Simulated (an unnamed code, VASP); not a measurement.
# Sr2CuP2O8: VASP beside the unnamed code, part 2 of 2

Aim: how closely do two programs agree when they are given the same cell, functional and k mesh?

VASP 6.6.1 and the unnamed code.

So far. Step 2 (VASP: single point, PBE, DFT+U): The run ends at a pressure of -0.45 GPa, with forces up to 0.20 eV/Å.

### 3. The unnamed code: single point, PBE, DFT+U

Level of this step: the unnamed code beside VASP: Kohn-Sham DFT, plane waves, PBE, DFT+U (unnamed code).

The unnamed code runs on its default PAW (the set named soft_2) files.

The same cell, functional, mesh and smearing now go to the unnamed code, which takes its cutoff from its data sets.

The input, input.yaml:

```yaml
crystal:
  lattice:
    - [5.825732, -2.566447, 0.0]
    - [5.825732, 2.566447, 0.0]
    - [-1.8832, 0.0, 6.408491]
  atoms:
    - { symbol: Sr, position: [0.170568, 0.170568, 0.216699] }
    - { symbol: Sr, position: [0.829432, 0.829432, 0.783301] }
    - { symbol: Cu, position: [0.5, 0.5, 0.5], spin: 1.0 }
    - { symbol: P, position: [0.857507, 0.857507, 0.289872] }
    - { symbol: P, position: [0.142493, 0.142493, 0.710128] }
    - { symbol: O, position: [0.885596, 0.375852, 0.563504] }
    - { symbol: O, position: [0.624148, 0.114404, 0.436496] }
    - { symbol: O, position: [0.114404, 0.624148, 0.436496] }
    - { symbol: O, position: [0.375852, 0.885596, 0.563504] }
    - { symbol: O, position: [0.728703, 0.728703, 0.141543] }
    - { symbol: O, position: [0.049682, 0.049682, 0.832349] }
    - { symbol: O, position: [0.950318, 0.950318, 0.167651] }
    - { symbol: O, position: [0.271297, 0.271297, 0.858457] }
hamiltonian:
  xc: pbe
  pseudopotentials: { kind: paw }
  hubbard: { sites: [{ species: Cu, l: d, u_eff: 6.0 }] }
magnetization:
  spin_polarized: true
kpoints:
  mp_grid: { grid: [6, 6, 4] }
scf:
  occupations: { method: fermi_dirac, width: 0.1 }
  n_extra_bands: 9
output:
  forces: true
  stress: true
  eigenvalues: true
```

On the command line:

```
$ dft run input.yaml --threads 4 --pin off --max-ram 9216MiB --backend cpu --events-out ev --progress --plain --runs-dir out
```

Numbers of over 12 decimals in the logs are rounded to 6 here.

What it wrote:

```text
Warning: the band count 58 (scf.n_extra_bands) hosts the net moment |M| = 1.0000 μB (N_el = 97) but caps the reachable moment at 2·n_bands − N_el = 19.0000 μB, below the 62 bands that the automatic rule leaves for it — a moment growing past the seed, or the majority channel's smearing tail, pins there with fewer empty majority states than that count leaves; raise or omit scf.n_extra_bands unless the cap is intended
Sr: projections on atomic orbitals take those of the free atom [Ar 3d10] 4s2 4p6 5s2, of charge +0.00 (hamiltonian.pseudopotentials.projection_atoms); the dataset's partial waves leave at most 2.8e-6 of an orbital's norm unspanned inside its sphere
Cu: projections on atomic orbitals take those of the free atom [Ne] 3s2 3p6 3d10 4s1, of charge +0.00 (hamiltonian.pseudopotentials.projection_atoms); the dataset's partial waves leave at most 2.0e-6 of an orbital's norm unspanned inside its sphere
P: projections on atomic orbitals take those of the free atom [Ne] 3s2 3p3, of charge +0.00 (hamiltonian.pseudopotentials.projection_atoms); the dataset's partial waves leave at most 1.0e-7 of an orbital's norm unspanned inside its sphere
O: projections on atomic orbitals take those of the free atom [He] 2s2 2p4, of charge +0.00 (hamiltonian.pseudopotentials.projection_atoms); the dataset's partial waves leave at most 1.9e-8 of an orbital's norm unspanned inside its sphere
scf.n_extra_bands = 9 over 49 filled bands (N_el = 97.0): the run solves 58 bands
Engine: dft, aarch64-unknown-linux-gnu
Pseudopotentials: kind: paw
Pseudopotential: Sr, paw, valence charge 10, recommended cutoff 420 eV (normal), Sr.paw
Pseudopotential: Cu, paw, valence charge 19, recommended cutoff 420 eV (normal), Cu.paw
Pseudopotential: P, paw, valence charge 5, recommended cutoff 420 eV (normal), P.paw
Pseudopotential: O, paw, valence charge 6, recommended cutoff 420 eV (normal), O.paw
Functional definition: PBE
  parameter kappa = 0.804
  parameter beta = 0.066725
  exchange = pbe_x(kappa = kappa, mu = beta*pi^2/3)
  correlation = pbe_c(beta = beta)
Crystal: 13 atoms, lattice volume = 191.632 Å³
Basis set: ecut = 420 eV, 3747 PW (Γ), exchange–correlation on 90×90×90 points (8 copies of the dense FFT grid, shifted against one another)
Bands: 58, of which v1, the nominal top of the filled ones, is band 49 counted from 1 (48 counted from 0)
Symmetry: 4 space group operations
Space group: C2/m (ITA 12), of the structure as read, at distance tolerance 5.8e-5 Å
Magnetic group: BNS 12.58 (UNI 65), of the structure as read, at distance tolerance 5.8e-5 Å
k-points: 47 of 144
Non-local potential: Sr, projectors of the file, l = 0: 3, l = 1: 2, l = 2: 2
Non-local potential: Cu, projectors of the file, l = 0: 3, l = 1: 2, l = 2: 3, l = 3: 1
Non-local potential: P, projectors of the file, l = 0: 2, l = 1: 2, l = 2: 2
Non-local potential: O, projectors of the file, l = 0: 2, l = 1: 2, l = 2: 1
PAW form: soft (Blöchl's): semilocal exchange-correlation on the pseudo side does not see the compensation charge
PAW one-centre angular grid: Sr, 110 points (default); XC on 64 Gauss nodes
PAW one-centre angular grid: Cu, 590 points (default); XC on 64 Gauss nodes
PAW one-centre angular grid: P, 110 points (default); XC on 64 Gauss nodes
PAW one-centre angular grid: O, 110 points (default); XC on 64 Gauss nodes
Initial density: superposition of atomic densities (chi_scale 0.1, normalization cell, long waves kept (reshape's long-wave potential 0.03 eV rms))
Starting moments: Σ|m| = 1 μB on 1 of 13 sites
Initial wavefunctions: pseudopotential atomic-orbital guess
Functional: x = pbe(κ = 0.804, μ = 0.219515), c = pbe(β = 0.066725)
SCF iter   1: F=—  HF=-19779.250609 eV  |F-HF|=—  |Δ(HF+E_count)|=         —  Δρ=6.36e-2 (↑3.37e-2 ↓6.36e-2)  dr2=1.50e1  dr2_m=1.55e0  M=0.395 μB ∫|m|=0.424 μB  β_m=0.30  ethr=3.10e-3  ⟨swp⟩=11.6  Hψ=31199  notcnv=0
preconditioner: auto → Kerker (q_TF=auto, 2.436 Å⁻¹)  [metal: Δε(μ)=0.015 eV  Ē_g=14.250 eV  σ=0.100 eV  W_gap=0.04  n_scr=40 (ndim 8)  ℏωp=24.7 eV  f_vac=0.061  D(μ)=2.66/eV (n_scr^D=14)]
spin=Collinear: Kerker preconditioning applied to the charge; magnetization (m = ρ↑ − ρ↓) channel mixes plain (no charge-response kernel on spin).
SCF iter   2: F=—  HF=-19777.138995 eV  |F-HF|=—  |Δ(HF+E_count)|=    2.11e0  Δρ=2.93e-2 (↑2.75e-2 ↓2.93e-2)  dr2=7.02e0  dr2_m=3.42e-1  M=0.649 μB ∫|m|=0.689 μB  β_m=0.30  ethr=3.10e-3  ⟨swp⟩=3.2  Hψ=12087  notcnv=0  defer=218
SCF iter   3: F=—  HF=-19775.891254 eV  |F-HF|=—  |Δ(HF+E_count)|=    1.25e0  Δρ=1.69e-2 (↑1.56e-2 ↓1.69e-2)  dr2=2.81e0  dr2_m=9.62e-2  M=0.808 μB ∫|m|=0.849 μB  β_m=0.30  ethr=3.10e-3  ⟨swp⟩=4.0  Hψ=10142  notcnv=0  defer=215
SCF iter   4: F=—  HF=-19775.347805 eV  |F-HF|=—  |Δ(HF+E_count)|=   5.43e-1  Δρ=1.17e-2 (↑8.62e-3 ↓1.17e-2)  dr2=8.58e-1  dr2_m=5.41e-2  M=0.953 μB ∫|m|=1.007 μB  β_m=1.00  ethr=2.89e-3  ⟨swp⟩=5.2  Hψ=11271  notcnv=0  defer=207
SCF iter   5: F=—  HF=-19775.362323 eV  |F-HF|=—  |Δ(HF+E_count)|=   1.45e-2  Δρ=7.47e-3 (↑4.97e-3 ↓7.47e-3)  dr2=4.30e-1  dr2_m=1.07e-2  M=0.993 μB ∫|m|=1.075 μB  β_m=1.00  ethr=8.84e-4  ⟨swp⟩=5.5  Hψ=10521  notcnv=0  defer=219
[...]
SCF iter   9: F=—  HF=-19775.471147 eV  |F-HF|=—  |Δ(HF+E_count)|=   1.49e-2  Δρ=2.72e-3 (↑1.11e-3 ↓2.72e-3)  dr2=1.48e-2  dr2_m=1.45e-3  M=0.999 μB ∫|m|=1.089 μB  β_m=1.00  ethr=9.56e-6  ⟨swp⟩=2.2  Hψ=8314  notcnv=0  defer=226
SCF iter  10: F=—  HF=-19775.496212 eV  |F-HF|=—  |Δ(HF+E_count)|=   2.51e-2  Δρ=1.69e-3 (↑7.10e-4 ↓1.69e-3)  dr2=8.13e-3  dr2_m=5.24e-4  M=0.999 μB ∫|m|=1.088 μB  β_m=1.00  ethr=9.56e-6  ⟨swp⟩=2.0  Hψ=10271  notcnv=0  defer=226
[...]
Mixer restart at iter 16: flushing history
spin-set hold released at iteration 16 (site moments' squared step at or under half its running peak, from the soft ceiling on): the magnetisation degrees of freedom join the quasi-Newton model from the next iteration; the mixer history was flushed
SCF iter  17: F=—  HF=-19775.521062 eV  |F-HF|=—  |Δ(HF+E_count)|=   6.71e-4  Δρ=3.21e-4 (↑4.27e-5 ↓3.21e-4)  dr2=1.42e-4  dr2_m=4.84e-5  M=1.000 μB ∫|m|=1.086 μB  β_m=0.65  ethr=3.93e-8  ⟨swp⟩=2.1  Hψ=9728  notcnv=0  defer=232
SCF iter  18: F=—  HF=-19775.521983 eV  |F-HF|=—  |Δ(HF+E_count)|=   9.21e-4  Δρ=5.41e-4 (↑8.00e-5 ↓5.41e-4)  dr2=4.41e-4  dr2_m=1.63e-4  M=1.000 μB ∫|m|=1.086 μB  β_m=0.31  ethr=3.93e-8  ⟨swp⟩=2.1  Hψ=9947  notcnv=0  defer=232
SCF iter  19: F=—  HF=-19775.522250 eV  |F-HF|=—  |Δ(HF+E_count)|=   2.67e-4  Δρ=3.18e-4 (↑5.01e-5 ↓3.18e-4)  dr2=2.58e-4  dr2_m=4.49e-5  M=1.000 μB ∫|m|=1.085 μB  β_m=0.61  ethr=3.93e-8  ⟨swp⟩=2.6  Hψ=10234  notcnv=0  defer=232
SCF iter  20: F=—  HF=-19775.522430 eV  |F-HF|=—  |Δ(HF+E_count)|=   1.80e-4  Δρ=5.24e-5 (↑4.62e-5 ↓5.24e-5)  dr2=5.11e-5  dr2_m=4.79e-7  M=1.000 μB ∫|m|=1.085 μB  β_m=0.81  ethr=3.93e-8  ⟨swp⟩=3.0  Hψ=11794  notcnv=0  defer=232
SCF iter  21: F=—  HF=-19775.522430 eV  |F-HF|=—  |Δ(HF+E_count)|=   3.87e-8  Δρ=3.22e-5 (↑3.22e-5 ↓3.13e-5)  dr2=1.74e-5  dr2_m=1.98e-8  M=1.000 μB ∫|m|=1.085 μB  β_m=0.84  ethr=3.93e-8  ⟨swp⟩=2.0  Hψ=9018  notcnv=0  defer=232
SCF iter  22: F=—  HF=-19775.522426 eV  |F-HF|=—  |Δ(HF+E_count)|=   3.97e-6  Δρ=2.31e-5 (↑1.25e-5 ↓2.31e-5)  dr2=3.90e-6  dr2_m=1.94e-7  M=1.000 μB ∫|m|=1.085 μB  β_m=0.92  ethr=1.80e-8  ⟨swp⟩=2.0  Hψ=7978  notcnv=0  defer=232
SCF iter  23: F=—  HF=-19775.522426 eV  |F-HF|=—  |Δ(HF+E_count)|=   1.34e-7  Δρ=1.34e-5 (↑8.53e-6 ↓1.34e-5)  dr2=1.27e-6  dr2_m=2.77e-8  M=1.000 μB ∫|m|=1.085 μB  β_m=0.96  ethr=4.02e-9  ⟨swp⟩=2.1  Hψ=7544  notcnv=0  defer=232
SCF iter  24: F=—  HF=-19775.522426 eV  |F-HF|=—  |Δ(HF+E_count)|=   2.62e-8  Δρ=8.08e-6 (↑8.05e-6 ↓8.08e-6)  dr2=5.52e-7  dr2_m=1.07e-9  M=1.000 μB ∫|m|=1.085 μB  β_m=0.82  ethr=1.31e-9  ⟨swp⟩=2.1  Hψ=8889  notcnv=0  defer=232
SCF iter  25: F=-19775.522426 eV  HF=-19775.522426 eV  |F-HF|=1.02e-8  |Δ(HF+E_count)|=   9.12e-8  Δρ=1.70e-6 (↑1.70e-6 ↓1.56e-6)  dr2=4.77e-8  dr2_m=3.01e-10  M=1.000 μB ∫|m|=1.085 μB  ethr=1.03e-10  ⟨swp⟩=20.7  Hψ=35202  notcnv=0
SCF 1 converged in 25 iterations: F = -19775.522426 eV  dr2 = 4.77e-8
  greatest PAW one-centre occupation: 1.000 electrons in one spin orbital (limit 2), on the Cu atom at site 2 (counted from 0), in its partial waves of l = 0
SCF converged after 25 iterations
Magnetization: 0.9998 μB (48.9999 up, 48.0001 down)
Absolute magnetization: 1.0697 μB (∫|ρ↑−ρ↓|, with the PAW one-centre terms)
Spin contamination: 0.0009 ħ² per cell (⟨S²⟩ above its minimum at these occupations)
Per-site moments (μB) at R_I (Å): [(0.000101284, 1.028675), (0.000101284, 1.028675), (0.669020, 0.809068), (0.00123281, 0.630147), (0.00123281, 0.630147), (0.057349, 0.650306), (0.057349, 0.650306), (0.057349, 0.650306), (0.057349, 0.650306), (0.014148, 0.638436), (0.00065047, 0.630147), (0.00065047, 0.630147), (0.014148, 0.638436)]
Free energy (F): -19775.522426 eV
Harris-Foulkes:  -19775.522426 eV  (|F-HF|=1.02e-8)
Internal energy: -19775.522242 eV  (E = F + TS)
E sigma→0 (E₀):  -19775.522334 eV
Entropy (-TS):   -0.000184 eV (-0.014 meV/atom)
Fermi energy:    5.769230 eV
--- Per-component energies (eV) ---
  E_band       = -938.822810
  E_kinetic    = 2361.201232
  E_local      = -11759.225251  (includes V_loc(G=0)·N_el)
  E_nonlocal   = 1237.818670
  E_hartree    = 4701.270892
  E_xc         = -1156.872919
  E_vxc        = -1323.804784  (∫ρ·V_xc dr)
  E_hubbard    = 0.854114  (on-site DFT+U / exact-exchange correction)
  E_vhub       = -26.231323  (the Hubbard potential's part of the band-sum identity)
  E_paw        = -9454.881602  (= ΣΔE_a)
  E_vpaw       = -831.145351  (= ΣTr[D̂ρ^β])
  E_aug_tail   = 0.020273  (compensation charges beyond the density's cutoff)
  E_ewald      = -5705.707650
  E_smearing   = -0.000184  (= −TS)
  E_closure    = -0.000000  (closes the sum)
  Σ components = -19775.522426   (vs F -19775.522426, Δ=0.00e0)
--- Forces (eV/Å), atoms counted from 1 ---
  atom   1  Sr     0.01794650     0.00000000     0.00959749
  atom   2  Sr    -0.01794650     0.00000000    -0.00959749
  atom   3  Cu     0.00000000     0.00000000     0.00000000
  atom   4  P     -0.09712619     0.00000000     0.04500298
  atom   5  P      0.09712619     0.00000000    -0.04500298
  atom   6  O      0.03633741    -0.01186097    -0.01690099
  atom   7  O     -0.03633741    -0.01186097     0.01690099
  atom   8  O     -0.03633741     0.01186097     0.01690099
  atom   9  O      0.03633741     0.01186097    -0.01690099
  atom  10  O     -0.03347570     0.00000000    -0.03119061
  atom  11  O     -0.10315123     0.00000000     0.07096715
  atom  12  O      0.10315123     0.00000000    -0.07096715
  atom  13  O      0.03347570     0.00000000     0.03119061
  max |Σ_I F_I| component: 2.78e-17 eV/Å
--- Stress (GPa, compression-positive) ---
        0.465370       0.000000      -0.070457
        0.000000       0.379479       0.000000
       -0.070468       0.000000       0.205789
  P = ⅓ Tr σ = 0.3502 GPa (3.502 kbar)
--- Band table (eV; the first three rows and the last of 94) ---
  k-point 0 ↑: bands = [... 45 lower, 4.2995, 4.3668, 4.4818, 4.7881, 9.3320, 11.2298, 12.1536, 12.7639, ... 5 higher]
  k-point 1 ↑: bands = [... 45 lower, 4.2961, 4.3097, 4.6117, 4.7566, 9.7103, 11.0569, 12.1652, 12.5892, ... 5 higher]
  k-point 2 ↑: bands = [... 45 lower, 4.3140, 4.3238, 4.6830, 4.7279, 10.4595, 10.5195, 12.2344, 12.3824, ... 5 higher]
  k-point 46 ↓: bands = [... 45 lower, 4.4341, 4.4883, 4.5153, 7.1199, 10.6636, 10.7333, 12.0237, 12.5734, ... 5 higher]
Occupation matrices written to <dir>
```

Wall time 33 s (4 threads of Arm Neoverse V2, shared host); peak memory 1.3 GiB; 2.2 min of CPU time.

The column dr2 measures how far the density is from self-consistency, as an energy; F and HF (Harris–Foulkes) agree once it is small.

The run ends at a pressure of 0.35 GPa, with forces up to 0.13 eV/Å.

### 4. Side by side

Known differences besides the PAW data sets themselves: U acts on the PAW sphere in VASP and on atomic orbitals in the unnamed code, so only states and trends compare; the data sets hold 97 valence electrons in the unnamed code (default PAW (the set named soft_2) files) and 89 in VASP; the cutoff is 420 eV in the unnamed code and 480 eV in VASP (PREC = Normal); site moments are counted in spheres of each program's own size. Total energies have different zeros and are not compared.

Both answers:

| quantity | unnamed code | VASP | difference |
| --- | --- | --- | --- |
| pressure (GPa) | 0.35 | -0.45 | +0.80 |
| gap on the k mesh (eV) | 1.508 | 2.007 | -0.498 |
| total moment (μB) | 1.00 | 1.00 | 0.00 |
| moment on Cu3 (μB) | 0.67 | 0.73 | -0.06 |
| moment on O8 (μB) | 0.06 | 0.05 | 0.00 |
| moment on O7 (μB) | 0.06 | 0.05 | 0.00 |
| moment on O6 (μB) | 0.06 | 0.05 | 0.00 |
| moment on O9 (μB) | 0.06 | 0.05 | 0.00 |

Forces on 10 of the 13 atoms, picked by the larger force of the two programs (eV/Å; atoms numbered as in POSCAR):

| atom | unnamed code x, y, z | VASP x, y, z |
| --- | --- | --- |
| P4 | -0.097, 0.000, 0.045 | -0.165, 0.000, 0.113 |
| P5 | 0.097, 0.000, -0.045 | 0.165, 0.000, -0.113 |
| O6 | 0.036, -0.012, -0.017 | -0.171, 0.080, -0.018 |
| O7 | -0.036, -0.012, 0.017 | 0.171, 0.080, 0.018 |
| O8 | -0.036, 0.012, 0.017 | 0.171, -0.080, 0.018 |
| O9 | 0.036, 0.012, -0.017 | -0.171, -0.080, -0.018 |
| O10 | -0.033, 0.000, -0.031 | -0.010, 0.000, -0.037 |
| O11 | -0.103, 0.000, 0.071 | -0.062, 0.000, 0.027 |
| O12 | 0.103, 0.000, -0.071 | 0.062, 0.000, -0.027 |
| O13 | 0.033, 0.000, 0.031 | 0.010, 0.000, 0.037 |

The forces differ by 77 meV/Å r.m.s., which is 98.6 % of the r.m.s. force of 0.08 eV/Å (both taken over all components). The unnamed code's pressure holds a Pulay correction of 0.51 GPa; VASP's holds none.

### 5. Outcome

| Item | Value |
| --- | --- |
| difference in moment on Cu3 (single point, PBE, DFT+U) | -0.058 μB |

**Reading.** The difference in moment on Cu3 is -0.058 μB (single point, PBE, DFT+U). How closely two codes agree says nothing of how well the functional describes the real material.

[Lines on the potential files, build, host, timing and source positions are cut from VASP's logs without a mark.]

[Logs are printed without paths, hosts, clocks, repeated set-up lines and the standing remarks that a program may print on its own settings, such as how far it seeks lower states.]

[Hosts, paths, dates, database ids (printed as entryN), source tags and the programs' standing remarks are cut or masked in the printed files.]
